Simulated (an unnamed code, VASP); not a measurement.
**PtS2 in two plane-wave programs**

Wanted: the spread between two codes on one cell, functional and k mesh. Of the first pair: The structure shown is the end of the unnamed-code relaxation below.

Calculated with the unnamed code; plane waves, with VASP 6.6.1 beside it; PBE with D3(BJ).

## (1) The structure

Symmetry: P-3m1, No. 164, trigonal system. The conventional cell has a = 3.619 Å, b = 3.619 Å, c = 4.590 Å, α = 90.00°, β = 90.00°, γ = 120.00°. Nearest to S lie 3 Pt at 2.40 Å. Nearest to Pt lie 6 S at 2.40 Å. Farther neighbours and most contacts between anions are not listed.

Structure file:

```cif
data_structure
_symmetry_space_group_name_H-M 'P-3m1'
_symmetry_Int_Tables_number 164
_cell_length_a 3.6189
_cell_length_b 3.6189
_cell_length_c 4.5902
_cell_angle_alpha 90.000
_cell_angle_beta 90.000
_cell_angle_gamma 120.000
_cell_volume 52.06
loop_
_atom_site_label
_atom_site_type_symbol
_atom_site_symmetry_multiplicity
_atom_site_Wyckoff_symbol
_atom_site_fract_x
_atom_site_fract_y
_atom_site_fract_z
_atom_site_occupancy
S1 S 2 d 0.33333 0.66667 0.25860 1
Pt1 Pt 1 a 0.00000 0.00000 0.00000 1
```

## (2) the unnamed code: relaxation, PBE with D3(BJ)

The unnamed code runs on its PAW soft_1 files.

This run makes the geometry at which the two programs are then compared.

File input.yaml:

```yaml
crystal:
  lattice:
    - [3.618916823, 0.0, 0.0]
    - [-1.8094584115, 3.1340739029, 0.0]
    - [0.0, 0.0, 4.6639029698]
  atoms:
    - { symbol: S, position: [0.3333333333, 0.6666666667, 0.2586451416] }
    - { symbol: S, position: [0.6666666667, 0.3333333333, 0.7413548584] }
    - { symbol: Pt, position: [0.0, 0.0, 0.0] }
kpoints:
  mp_grid: { grid: [12, 12, 8] }
hamiltonian:
  xc: pbe
  dispersion: d3bj
  pseudopotentials: { kind: paw, paw: { folder: soft_1 } }
scf:
  occupations: { method: gaussian, width: 0.01 }
output:
  forces: true
  stress: true
  eigenvalues: true
relax:
  adjacent_minimum: "off"
  f_tol: 0.001
  max_steps: 60
  cell: { stress_tol: 0.01, fix: [a, b, gamma] }
```

Command:

```bash
$ dft run input.yaml --threads 4 --pin off --max-ram 10240MiB --backend cpu --events-out ev --progress --plain --runs-dir out
```

Numbers of over 12 decimals in the logs are rounded to 6 here.

Log:

```text
Engine: dft, aarch64-unknown-linux-gnu
Pseudopotentials: kind: paw
Pseudopotential: S, paw, valence charge 6, recommended cutoff 420 eV (normal), soft_1/S.paw
Pseudopotential: Pt, paw, valence charge 18, recommended cutoff 420 eV (normal), soft_1/Pt.paw
Functional definition: PBE
  parameter kappa = 0.804
  parameter beta = 0.066725
  exchange = pbe_x(kappa = kappa, mu = beta*pi^2/3)
  correlation = pbe_c(beta = beta)
Crystal: 3 atoms, lattice volume = 52.898 Å³
Basis set: ecut = 420 eV, 1011 PW (Γ), exchange–correlation on 50×50×64 points (8 copies of the dense FFT grid, shifted against one another)
Bands: 19, of which v1, the nominal top of the filled ones, is band 15 counted from 1 (14 counted from 0)
Symmetry: 12 space group operations
Space group: P-3m1 (ITA 164), of the structure as read, at distance tolerance 3.8e-5 Å
k-points: 131 of 1152
Non-local potential: S, projectors of the file, l = 0: 2, l = 1: 2, l = 2: 1
Non-local potential: Pt, projectors of the file, l = 0: 3, l = 1: 2, l = 2: 2, l = 3: 1
PAW form: soft (Blöchl's): semilocal exchange-correlation on the pseudo side does not see the compensation charge
PAW one-centre angular grid: S, 110 points (default); XC on 64 Gauss nodes
PAW one-centre angular grid: Pt, 590 points (default); XC on 64 Gauss nodes
Initial density: superposition of atomic densities (chi_scale 0.1, normalization cell, long waves kept (reshape's long-wave potential 0.01 eV rms))
Initial wavefunctions: pseudopotential atomic-orbital guess
Functional: x = pbe(κ = 0.804, μ = 0.219515), c = pbe(β = 0.066725)
SCF iter   1: F=—  HF=-14331.650743 eV  |F-HF|=—  |Δ(HF+E_count)|=         —  Δρ=7.75e-2  dr2=2.82e0  ethr=3.10e-3  ⟨swp⟩=6.4  Hψ=13906  notcnv=0
preconditioner: auto → Resta (q_TF=auto, 2.482 Å⁻¹)  ε∞=7.4  [insulator: Δε(μ)=0.668 eV  Ē_g=9.451 eV  σ=0.010 eV  W_gap=1.00  n_scr=20 (ndim 8)  ℏωp=23.9 eV  f_vac=0.000  D(μ)=0.00/eV (n_scr^D=0)  ε∞_Penn≈7.4]
SCF iter   2: F=—  HF=-14331.234988 eV  |F-HF|=—  |Δ(HF+E_count)|=   4.16e-1  Δρ=3.65e-2  dr2=5.68e-1  ethr=3.10e-3  ⟨swp⟩=2.6  Hψ=4660  notcnv=0
SCF iter   3: F=—  HF=-14331.145631 eV  |F-HF|=—  |Δ(HF+E_count)|=   8.94e-2  Δρ=4.99e-3  dr2=7.72e-3  ethr=1.89e-3  ⟨swp⟩=2.8  Hψ=4004  notcnv=0
SCF iter   4: F=—  HF=-14331.146550 eV  |F-HF|=—  |Δ(HF+E_count)|=   9.19e-4  Δρ=7.48e-4  dr2=3.05e-4  ethr=2.57e-5  ⟨swp⟩=2.2  Hψ=5174  notcnv=0
SCF iter   5: F=—  HF=-14331.146747 eV  |F-HF|=—  |Δ(HF+E_count)|=   1.97e-4  Δρ=2.33e-4  dr2=3.43e-5  ethr=1.02e-6  ⟨swp⟩=2.1  Hψ=4484  notcnv=0
SCF iter   6: F=—  HF=-14331.146767 eV  |F-HF|=—  |Δ(HF+E_count)|=   2.00e-5  Δρ=5.00e-5  dr2=1.41e-6  ethr=1.14e-7  ⟨swp⟩=2.1  Hψ=3767  notcnv=0
SCF iter   7: F=-14331.146769 eV  HF=-14331.146769 eV  |F-HF|=4.74e-8  |Δ(HF+E_count)|=   2.30e-6  Δρ=7.88e-6  dr2=2.86e-8  ethr=3.33e-10  ⟨swp⟩=8.0  Hψ=13628  notcnv=0
SCF 1 converged in 7 iterations: F = -14331.146769 eV  dr2 = 2.86e-8
  greatest PAW one-centre occupation: 1.000 electrons in one spin orbital (limit 2), on the Pt atom at site 2 (counted from 0), in its partial waves of l = 0
relax step   1: F+E_penalty+E_count = -14331.14676931 eV  Δ(F+E_penalty+E_count) = +0.000e0 eV  max|allowed force component| = 2.028e-1 eV/Å  Δτ_max = 0.0000 Å  P = -3.191 GPa  Ω = 52.898 Å³  fix = [a, b, gamma]  reactions: a -3.846, b -3.846 GPa  (7 SCF iters, dr2 threshold 1.00e-7 eV, accepted)
[...]
relax step   4: F+E_penalty+E_count = -14331.15201584 eV  Δ(F+E_penalty+E_count) = -1.180e-4 eV  max|allowed force component| = 2.462e-3 eV/Å  Δτ_max = 0.0042 Å  P = -1.615 GPa  Ω = 52.050 Å³  energy of the carried Pulay correction = +2.511e-4 eV  fix = [a, b, gamma]  reactions: a -2.421, b -2.421 GPa  (6 SCF iters, dr2 threshold 1.15e-8 eV, accepted)
[...]
relax step   5: F+E_penalty+E_count = -14331.15201319 eV  Δ(F+E_penalty+E_count) = +2.645e-6 eV  max|allowed force component| = 9.243e-5 eV/Å  Δτ_max = 0.0004 Å  P = -1.610 GPa  Ω = 52.062 Å³  energy of the carried Pulay correction = +2.475e-4 eV  fix = [a, b, gamma]  reactions: a -2.416, b -2.416 GPa  (6 SCF iters, dr2 threshold 3.79e-10 eV, accepted)
[...]
relax step   6: F+E_penalty+E_count = -14331.15178058 eV  Δ(F+E_penalty+E_count) = +2.326e-4 eV  max|allowed force component| = 3.145e-5 eV/Å  Δτ_max = 0.0000 Å  P = -1.609 GPa  Ω = 52.062 Å³  fix = [a, b, gamma]  reactions: a -2.412, b -2.412 GPa  stress off target by 1.56e-3 GPa on what of the cell is left free  SCF on the basis re-selected at this cell (its energy is not comparable with the rows above)  (6 SCF iters)
basis re-selected at this cell: Δ(F+E_penalty+E_count) = +2.326e-4 eV, ΔP = +0.002 GPa vs the last step (what re-selecting the basis moved, of the pressure what is left beyond the Pulay correction that the steps carried, after the strain that the cell walked since its last selection, with what the two solves' SCF thresholds leave and, on support functions, any second-order correction that the steps lacked; it is no m [...]
SCF converged after 6 iterations
Free energy (F): -14331.151781 eV
Harris-Foulkes:  -14331.151781 eV  (|F-HF|=1.82e-12)
Internal energy: -14331.151761 eV  (E = F + TS)
E sigma→0 (E₀):  -14331.151771 eV
Entropy (-TS):   -0.000019 eV (-0.006 meV/atom)
Fermi energy:    12.391443 eV
--- Per-component energies (eV) ---
  E_band       = -289.041138
  E_kinetic    = 806.027309
  E_local      = -2735.691453  (includes V_loc(G=0)·N_el)
  E_nonlocal   = 272.056762
  E_hartree    = 1070.771324
  E_xc         = -409.820572
  E_vxc        = -436.523388  (∫ρ·V_xc dr)
  E_paw        = -10700.417184  (= ΣΔE_a)
  E_vpaw       = -336.454149  (= ΣTr[D̂ρ^β])
  E_aug_tail   = 0.001137  (compensation charges beyond the density's cutoff)
  E_ewald      = -2632.729651
  E_disp       = -1.349432  (pairwise vdW)
  E_smearing   = -0.000019  (= −TS)
  E_closure    = 0.000000  (closes the sum)
  Σ components = -14331.151781   (vs F -14331.151781, Δ=0.00e0)
--- Forces (eV/Å), atoms counted from 1 ---
  atom   1  S     -0.00000000    -0.00000000    -0.00003145
  atom   2  S      0.00000000     0.00000000     0.00003145
  atom   3  Pt     0.00000000     0.00000000     0.00000000
  max |Σ_I F_I| component: 9.25e-18 eV/Å
--- Stress (GPa, compression-positive) ---
       -2.412313      -0.000000      -0.000000
        0.000000      -2.412313       0.000000
       -0.000000       0.000000      -0.001559
  P = ⅓ Tr σ = -1.6087 GPa (-16.087 kbar)
--- Band table (eV; the first three rows and the last of 131) ---
  k-point 0: bands = [... 11 lower, 9.9611, 10.7185, 10.7185, 12.4552, 13.4527, 13.4527, 15.8547, 17.2168]
  k-point 1: bands = [... 11 lower, 9.9265, 10.6244, 10.6244, 12.1431, 13.6141, 13.6141, 16.0439, 17.5283]
  k-point 2: bands = [... 11 lower, 9.7815, 10.4181, 10.4181, 11.4878, 14.0034, 14.0034, 16.5742, 18.1996]
  k-point 130: bands = [... 11 lower, 7.7439, 8.6089, 9.8029, 9.8029, 14.3597, 14.3597, 18.9284, 19.6951]
--- Relaxed structure (5 steps of the walk, 5 accepted, 1 SCFs on fresh bases) ---
  F+E_penalty+E_count = -14331.15178058 eV   max|allowed force component| = 3.145e-5 eV/Å   (the final SCF, on the basis selected at the relaxed cell)
  cell:  # Å, volume = 52.0619 Å³
    - [3.618917, 0, -7.330894334464878e-18]
    - [-1.809458, 3.134074, 3.665447167232438e-18]
    - [-9.447738516814622e-18, 0, 4.590206]
  atoms:
    - { symbol: S, position: [0.333333, 0.666667, 0.258602] }
    - { symbol: S, position: [0.666667, 0.333333, 0.741398] }
    - { symbol: Pt, position: [0, 0, -2.4796448914276277e-19] }
```

Elapsed: 12 s, on 4 threads of Arm Neoverse V1, shared host; peak memory 0.43 GiB.

## (3) VASP: single point, PBE with D3(BJ), cell relaxed in part, pair 1

The same cell, functional, mesh and smearing now go to VASP, with its own data sets.

Lines of VASP's logs that name or quote its potential files are left out.

File INCAR:

```
SYSTEM = PtS2
PREC = Accurate
ENCUT = 500
EDIFF = 1E-06
NELM = 120
ISMEAR = 0
SIGMA = 0.01
LREAL = .FALSE.
ALGO = Normal
GGA = PE
IVDW = 12
NBANDS = 17
LASPH = .TRUE.
LORBIT = 11
LWAVE = .FALSE.
LCHARG = .FALSE.
ISIF = 2
GGA_COMPAT = .FALSE.
KPAR = 2
```

File POSCAR:

```
PtS2
1.0
    3.6189168230      0.0000000000      0.0000000000
   -1.8094584115      3.1340739029      0.0000000000
    0.0000000000      0.0000000000      4.5902062316
S Pt
2 1
Direct
    0.3333333333      0.6666666667      0.2586018717
    0.6666666667      0.3333333333      0.7413981283
    0.0000000000      0.0000000000      0.0000000000
```

File KPOINTS:

```
Automatic mesh
0
Gamma
12 12 8
0 0 0
```

The projector-augmented-wave data sets are S and Pt (PBE family, release 64).

Command:

```bash
$ mpirun -np 2 vasp_std
```

Log:

```text
[banner, memory and clock lines left out]
running    2 mpi-ranks, on    1 nodes
 distrk:  each k-point on    1 cores,    2 groups
 distr:  one band on    1 cores,    1 groups

 POSCAR found type information on POSCAR S Pt
 POSCAR found :  2 types and       3 ions
 LDA part: xc-table for (Slater+PW92), standard interpolation
 POSCAR, INCAR and KPOINTS ok, starting setup
 FFT: planning ... GRIDC
 FFT: planning ... GRID_SOFT
 FFT: planning ... GRID
 WAVECAR not read
 entering main loop
       N       E                     dE             d eps       ncg     rms          rms(c)
DAV:   1     0.109004250288E+03    0.10900E+03   -0.10386E+04  4550   0.113E+03
DAV:   2    -0.116665732731E+02   -0.12067E+03   -0.11708E+03  5539   0.226E+02
DAV:   3    -0.165560389335E+02   -0.48895E+01   -0.48562E+01  5675   0.471E+01
DAV:   4    -0.166040865392E+02   -0.48048E-01   -0.48024E-01  5926   0.515E+00
DAV:   5    -0.166047889998E+02   -0.70246E-03   -0.70241E-03  5875   0.603E-01    0.176E+01
DAV:   6    -0.156063886453E+02    0.99840E+00   -0.71317E+00  4514   0.256E+01    0.124E+01
DAV:   7    -0.153279424709E+02    0.27845E+00   -0.13554E+00  4523   0.118E+01    0.579E+00
DAV:   8    -0.153145558822E+02    0.13387E-01   -0.74684E-02  5088   0.189E+00    0.137E+00
DAV:   9    -0.153111894299E+02    0.33665E-02   -0.94906E-03  5670   0.100E+00    0.235E-01
DAV:  10    -0.153113287408E+02   -0.13931E-03   -0.13426E-03  5419   0.240E-01    0.893E-02
DAV:  11    -0.153113790930E+02   -0.50352E-04   -0.52726E-05  5503   0.601E-02    0.437E-02
DAV:  12    -0.153113814598E+02   -0.23668E-05   -0.90459E-06  5590   0.264E-02    0.727E-03
DAV:  13    -0.153113822525E+02   -0.79272E-06   -0.82888E-07  4294   0.718E-03
   1 F= -.16660510E+02 E0= -.16660501E+02  d E =-.192834E-04
```

OUTCAR, selected parts (step 3):

```text
ion  position               nearest neighbor table
   1  0.333  0.667  0.259-   3 2.40   3 2.40   3 2.40
   2  0.667  0.333  0.741-   3 2.40   3 2.40   3 2.40
   3  0.000  0.000  0.000-   1 2.40   2 2.40   1 2.40   2 2.40   2 2.40   1 2.40

  LATTYP: Found a hexagonal cell.
 ALAT       =     3.6189168230
 C/A-ratio  =     1.2683922997

 Subroutine GETGRP returns: Found 12 space group operations
 (whereof 12 operations were pure point group operations)

The static configuration has the point symmetry D_3d.

 Found    131 irreducible k-points:

   k-points           NKPTS =    131   k-points in BZ     NKDIM =    131   number of bands    NBANDS=     17

   dimension x,y,z NGX =    28 NGY =   28 NGZ =   36
   dimension x,y,z NGXF=    56 NGYF=   56 NGZF=   72

   ENCUT  =  500.0 eV  36.75 Ry    6.06 a.u.   6.60  6.60  8.37*2*pi/ulx,y,z

   NELECT =      22.0000    total number of electrons

 k-points in reciprocal lattice and weights: Automatic mesh
   0.00000000  0.00000000  0.00000000       0.001
   0.08333333  0.00000000  0.00000000       0.005
   0.16666667  0.00000000  0.00000000       0.005
   0.25000000  0.00000000  0.00000000       0.005
   0.33333333 -0.00000000  0.00000000       0.005
   0.41666667  0.00000000  0.00000000       0.005
   0.50000000  0.00000000  0.00000000       0.003
   0.08333333  0.08333333  0.00000000       0.005
   0.16666667  0.08333333  0.00000000       0.010
[...]
0.33333333  0.25000000  0.50000000       0.010
   0.33333333  0.33333333  0.50000000       0.002

 average (electrostatic) potential at core
       1 -84.8212       2 -84.8212       3 -67.6198

 E-fermi :   7.9340

 k-point     1 :       0.0000    0.0000    0.0000
  band No.  band energies     occupation
    ...
      6       3.7146      2.00000
      7       3.7146      2.00000
      8       5.4967      2.00000
      9       6.2610      2.00000
     10       6.2610      2.00000
     11       7.9862      0.00000
     12       8.9873      0.00000
     13       8.9873      0.00000
     14      11.4197      0.00000
     15      12.7756      0.00000
    ...

 k-point     2 :       0.0833    0.0000    0.0000
  band No.  band energies     occupation
    ...
      7       3.6457      2.00000
      8       5.2338      2.00000
      9       6.1645      2.00000
     10       6.2143      2.00000
     11       7.6878      2.00000
     12       9.0243      0.00000
     13       9.0437      0.00000
     14      11.9044      0.00000
     15      13.1129      0.00000
     16      15.0146      0.00000
    ...

 k-point     3 :       0.1667    0.0000    0.0000
  band No.  band energies     occupation
    ...
      7       3.4894      2.00000
      8       4.6824      2.00000
      9       5.9770      2.00000
     10       6.0237      2.00000
     11       7.0717      2.00000
     12       9.1748      0.00000
     13       9.1813      0.00000
     14      12.7740      0.00000
     15      13.7083      0.00000
     16      15.0212      0.00000
    ...

 Edisp (eV)   -1.34913

  Total      -0.95085    -0.95085    -0.08928     0.00000    -0.00000     0.00000
  in kB     -29.26178   -29.26178    -2.74747     0.00000    -0.00000     0.00000
  external pressure =      -20.42 kB  Pullay stress =        0.00 kB

  energy-cutoff  :      500.00
  volume of cell :       52.06
      direct lattice vectors                 reciprocal lattice vectors
     3.618916823  0.000000000  0.000000000     0.276325776  0.159536761  0.000000000
    -1.809458412  3.134073903  0.000000000     0.000000000  0.319073523  0.000000000
     0.000000000  0.000000000  4.590206232     0.000000000  0.000000000  0.217855135

 POSITION                                       TOTAL-FORCE (eV/Angst)
 -----------------------------------------------------------------------------------
     -0.00000      2.08938      1.18704         0.000000     -0.000000     -0.039174
      1.80946      1.04469      3.40317        -0.000000      0.000000      0.039174
      0.00000      0.00000      0.00000         0.000000      0.000000      0.000000
 -----------------------------------------------------------------------------------
    total drift:                               -0.000000     -0.000000     -0.000000

  FREE ENERGIE OF THE ION-ELECTRON SYSTEM (eV)
  ---------------------------------------------------
  free  energy   TOTEN  =       -16.6605103846 eV

  energy  without entropy=      -16.6604911012  energy(sigma->0) =      -16.66050074

 total charge
# of ion       s       p       d       tot
------------------------------------------
    1        1.368   2.253   0.000   3.621
    2        1.368   2.253   0.000   3.621
    3        0.687   0.755   7.974   9.416
--------------------------------------------------
tot          3.423   5.261   7.974  16.658

[... 3 further parts left out ...]
```

The run ends at a pressure of -2.04 GPa, with forces up to 0.039 eV/Å.

## (4) Comparison

Known differences besides the potentials themselves: the data sets hold 30 valence electrons in the unnamed code (on its PAW soft_1 files) and 22 in VASP; the cutoff is 420 eV in the unnamed code and 500 eV in VASP; the unnamed code's pressure holds a Pulay correction, VASP's none. Total energies have different zeros and are not compared.

Compared:

| quantity | unnamed code | VASP | difference |
| --- | --- | --- | --- |
| pressure (GPa) | -1.61 | -2.04 | +0.43 |

The largest component of a force difference here is 39 meV/Å.

## (5) Other set-ups

Further runs change the set-up of one program: the unnamed code's method, potentials or start, or VASP's data sets, cutoff or form of LDA. The table gives the unnamed code less VASP for each quantity, since a change that brings one quantity closer may part another.

```
                                   run  r.m.s. force difference (meV/Å)  pressure (GPa)
                              as above                               18            0.43
VASP with the data sets S and Pt_sv_GW                               11             1.3
```

(Part 1 of 2 ends here.)

[Lines on the potential files, build, host, timing and source positions are cut from VASP's logs without a mark.]

[Logs are printed without paths, hosts, clocks, repeated set-up lines and the standing remarks that a program may print on its own settings, such as how far it seeks lower states.]

[Hosts, paths, dates, database ids (printed as entryN), source tags and the programs' standing remarks are cut or masked in the printed files.]

[VASP runs that did not converge can be left out without a line of their own.]
